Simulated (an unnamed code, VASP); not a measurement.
# NaH: VASP beside the unnamed code

Wanted: the spread between two codes on one cell, functional and k mesh. The cell is taken from a series of VASP runs on this material, whose earlier steps may have relaxed, scaled or displaced it; both programs get it as it stands.

Main program and level: unnamed code; plane waves, with VASP 6.6.1 beside it; band structure at HSE06.

## 1. Set-up

Symmetry: Fm-3m, No. 225, cubic system. Conventional cell: a = 4.880 Å, b = 4.880 Å, c = 4.880 Å, α = 90.00°, β = 90.00°, γ = 90.00°. Nearest to Na lie 6 H at 2.44 Å. Nearest to H lie 6 Na at 2.44 Å. Farther neighbours are not listed.

Structure file:

```
Na H
1.0
     0.00000    2.44000    2.44000
     2.44000    0.00000    2.44000
     2.44000    2.44000    0.00000
Na H
1 1
Cartesian
  0.0000 0.0000 0.0000
  2.4400 2.4400 2.4400
```

## 2. VASP: band structure, HSE06

Levels along a path test the potential and the projectors away from the mesh points.

Lines of VASP's logs that name or quote its potential files are left out.

The run reads the wave functions of an earlier VASP run, which isn't shown here.

INCAR reads:

```
SYSTEM = NaH
PREC = Accurate
ENCUT = 400
EDIFF = 1E-06
NELM = 100
ISMEAR = 0
SIGMA = 0.02
LREAL = .FALSE.
ALGO = Normal
LHFCALC = .TRUE.
AEXX = 0.25
GGA = PE
HFSCREEN = 0.2
LASPH = .TRUE.
NBANDS = 10
PRECFOCK = Fast
LORBIT = 11
LWAVE = .FALSE.
LCHARG = .FALSE.
KPAR = 4
ISIF = 2
```

POSCAR reads:

```
NaH
1.0
    0.0000000000      2.4400000000      2.4400000000
    2.4400000000      0.0000000000      2.4400000000
    2.4400000000      2.4400000000      0.0000000000
Na H
1 1
Direct
    0.0000000000      0.0000000000      0.0000000000
    0.5000000000      0.5000000000      0.5000000000
```

KPOINTS reads:

```
Automatic mesh
0
Gamma
6 6 6
0 0 0
```

KPOINTS_OPT reads:

```
Line mode
8
Line-mode
Reciprocal
  0.00000000   0.00000000   0.00000000 GAMMA
  0.50000000   0.00000000   0.50000000 X

  0.50000000   0.00000000   0.50000000 X
  0.50000000   0.25000000   0.75000000 W

  0.50000000   0.25000000   0.75000000 W
  0.37500000   0.37500000   0.75000000 K

  0.37500000   0.37500000   0.75000000 K
  0.00000000   0.00000000   0.00000000 GAMMA

  0.00000000   0.00000000   0.00000000 GAMMA
  0.50000000   0.50000000   0.50000000 L

  0.50000000   0.50000000   0.50000000 L
  0.62500000   0.25000000   0.62500000 U

  0.62500000   0.25000000   0.62500000 U
  0.50000000   0.25000000   0.75000000 W

  0.50000000   0.25000000   0.75000000 W
  0.50000000   0.50000000   0.50000000 L

  0.50000000   0.50000000   0.50000000 L
  0.37500000   0.37500000   0.75000000 K

  0.62500000   0.25000000   0.62500000 U
  0.50000000   0.00000000   0.50000000 X
```

The projector-augmented-wave data sets are Na_pv and H (PBE family, release 64).

Launch:

```bash
$ mpirun -np 4 vasp_std
```

Numbers of over 12 decimals in the logs are rounded to 6 here.

Output:

```text
[banner, memory and clock lines left out]
running    4 mpi-ranks, on    1 nodes
 distrk:  each k-point on    1 cores,    4 groups
 distr:  one band on    1 cores,    1 groups

 POSCAR found type information on POSCAR NaH
 POSCAR found :  2 types and       2 ions
 LDA part: xc-table for (Slater+PW92), standard interpolation
 found WAVECAR, reading the header
 POSCAR, INCAR and KPOINTS ok, starting setup
 FFT: planning ... GRIDC
 FFT: planning ... GRID_SOFT
 FFT: planning ... GRID
 reading WAVECAR
 the WAVECAR file was read successfully
 initial charge from wavefunction
 entering main loop
       N       E                     dE             d eps       ncg     rms          rms(c)
DAV:   1    -0.576856038216E+01   -0.57686E+01   -0.15502E-01   320   0.327E+00    0.191E-01
DAV:   2    -0.576868875611E+01   -0.12837E-03   -0.39006E-03   350   0.875E-01    0.105E-01
DAV:   3    -0.576849864488E+01    0.19011E-03   -0.54375E-04   358   0.416E-01    0.534E-02
DAV:   4    -0.576849028574E+01    0.83591E-05   -0.84778E-05   354   0.157E-01    0.302E-02
DAV:   5    -0.576849633424E+01   -0.60485E-05   -0.13413E-05   346   0.541E-02    0.185E-02
DAV:   6    -0.576850038305E+01   -0.40488E-05   -0.27565E-06   332   0.196E-02    0.118E-02
DAV:   7    -0.576850238877E+01   -0.20057E-05   -0.74746E-07   310   0.776E-03    0.755E-03
DAV:   8    -0.576850330863E+01   -0.91986E-06   -0.25656E-07   172   0.362E-03
   1 F= -.57685033E+01 E0= -.57685033E+01  d E =-.248347E-12
 Start KPOINTS_OPT (optional k-point list driver)
k-point batch [1-16\80]
       N       E                     dE             ncg
DAV:   1    -0.196145853017E+04   -0.56747E+04      332
DAV:   2    -0.261937273415E+04   -0.65791E+03      332
DAV:   3    -0.263661001306E+04   -0.17237E+02      378
DAV:   4    -0.263675887451E+04   -0.14886E+00      400
DAV:   5    -0.263676005541E+04   -0.11809E-02      404
DAV:   6    -0.263676007192E+04   -0.16513E-04      396
DAV:   7    -0.263676007219E+04   -0.26311E-06      342
[...]
k-point batch [65-80\80]
       N       E                     dE             ncg
DAV:   1    -0.200661899735E+04   -0.67270E+04      320
DAV:   2    -0.259873919936E+04   -0.59212E+03      330
DAV:   3    -0.261211532832E+04   -0.13376E+02      372
DAV:   4    -0.261223454639E+04   -0.11922E+00      366
DAV:   5    -0.261223560228E+04   -0.10559E-02      374
DAV:   6    -0.261223561839E+04   -0.16104E-04      376
DAV:   7    -0.261223561864E+04   -0.25507E-06      280
```

From OUTCAR (step 2):

```text
ion  position               nearest neighbor table
   1  0.000  0.000  0.000-
   2  0.500  0.500  0.500-

  LATTYP: Found a face centered cubic cell.
 ALAT       =     4.8800000000

 Subroutine GETGRP returns: Found 48 space group operations
 (whereof 48 operations were pure point group operations)

The static configuration has the point symmetry O_h .

 Found     16 irreducible k-points:

   k-points           NKPTS =     16   k-points in BZ     NKDIM =    216   number of bands    NBANDS=     10

   dimension x,y,z NGX =    24 NGY =   24 NGZ =   24
   dimension x,y,z NGXF=    48 NGYF=   48 NGZF=   48

   ENCUT  =  400.0 eV  29.40 Ry    5.42 a.u.   5.63  5.63  5.63*2*pi/ulx,y,z

   NELECT =       8.0000    total number of electrons

 k-points in reciprocal lattice and weights: Automatic mesh
   0.00000000  0.00000000  0.00000000       0.005
   0.16666667  0.00000000  0.00000000       0.037
   0.33333333  0.00000000  0.00000000       0.037
   0.50000000  0.00000000  0.00000000       0.019
   0.16666667  0.16666667  0.00000000       0.028
   0.33333333  0.16666667  0.00000000       0.111
   0.50000000  0.16666667  0.00000000       0.111
  -0.33333333  0.16666667  0.00000000       0.111
  -0.16666667  0.16666667  0.00000000       0.056
[...]
-0.33333333  0.33333333  0.16666667       0.111
  -0.33333333  0.50000000  0.16666667       0.056

  exchange ACFDT corr.  =         0.00000000  see jH, gK, PRB 81, 115126

 average (electrostatic) potential at core
       1 -42.9571       2 -30.2446

 E-fermi :  -1.8976

 k-point     1 :       0.0000    0.0000    0.0000
  band No.  band energies     occupation
      1     -26.4057      2.00000
      2     -26.4057      2.00000
      3     -26.4057      2.00000
      4      -5.8165      2.00000
      5       9.7692      0.00000
      6      14.8236      0.00000
      7      14.8236      0.00000
      8      14.8236      0.00000
      9      15.7652      0.00000
    ...

 k-point     2 :       0.1667    0.0000    0.0000
  band No.  band energies     occupation
      1     -26.4259      2.00000
      2     -26.4080      2.00000
      3     -26.4080      2.00000
      4      -5.3024      2.00000
      5       8.1095      0.00000
      6      11.5634      0.00000
      7      13.7452      0.00000
      8      13.7453      0.00000
      9      16.9693      0.00000
    ...

 k-point     3 :       0.3333    0.0000    0.0000
  band No.  band energies     occupation
      1     -26.4654      2.00000
      2     -26.4126      2.00000
      3     -26.4126      2.00000
      4      -3.9434      2.00000
      5       4.6774      0.00000
      6      10.3146      0.00000
      7      12.9234      0.00000
      8      12.9234      0.00000
      9      16.1042      0.00000
    ...

  Total       -0.2677234     -0.2677234     -0.2677234     -0.0000000      0.0000000      0.0000000
  in kB      -14.7637744    -14.7637744    -14.7637744     -0.0000000      0.0000000      0.0000000
  external PRESSURE =     -14.7637744 kB  Pullay stress =       0.0000000 kB

  energy-cutoff  :      400.00
  volume of cell :       29.05
      direct lattice vectors                 reciprocal lattice vectors
     0.000000000  2.440000000  2.440000000    -0.204918033  0.204918033  0.204918033
     2.440000000  0.000000000  2.440000000     0.204918033 -0.204918033  0.204918033
     2.440000000  2.440000000  0.000000000     0.204918033  0.204918033 -0.204918033

 POSITION                                       TOTAL-FORCE (eV/Angst)
 -----------------------------------------------------------------------------------
      0.00000      0.00000      0.00000        -0.000000      0.000000      0.000000
      2.44000      2.44000      2.44000         0.000000     -0.000000     -0.000000
 -----------------------------------------------------------------------------------
    total drift:                                0.000000      0.000000      0.000000

  FREE ENERGIE OF THE ION-ELECTRON SYSTEM (eV)
  ---------------------------------------------------
  free  energy   TOTEN  =        -5.7685033086 eV

  energy  without entropy=       -5.7685033086  energy(sigma->0) =       -5.76850331

 total charge
# of ion       s       p       d       tot
------------------------------------------
    1        0.056   5.991   0.000   6.046
    2        0.513   0.000   0.000   0.514
--------------------------------------------------
tot          0.569   5.991   0.000   6.560

[... 3 further parts left out ...]
```

The run ends at a pressure of -1.48 GPa.

(Continued in part 2 of 2.)

[Lines on the potential files, build, host, timing and source positions are cut from VASP's logs without a mark.]

[Logs are printed without paths, hosts, clocks, repeated set-up lines and the standing remarks that a program may print on its own settings, such as how far it seeks lower states.]

[Hosts, paths, dates, database ids (printed as entryN), source tags and the programs' standing remarks are cut or masked in the printed files.]
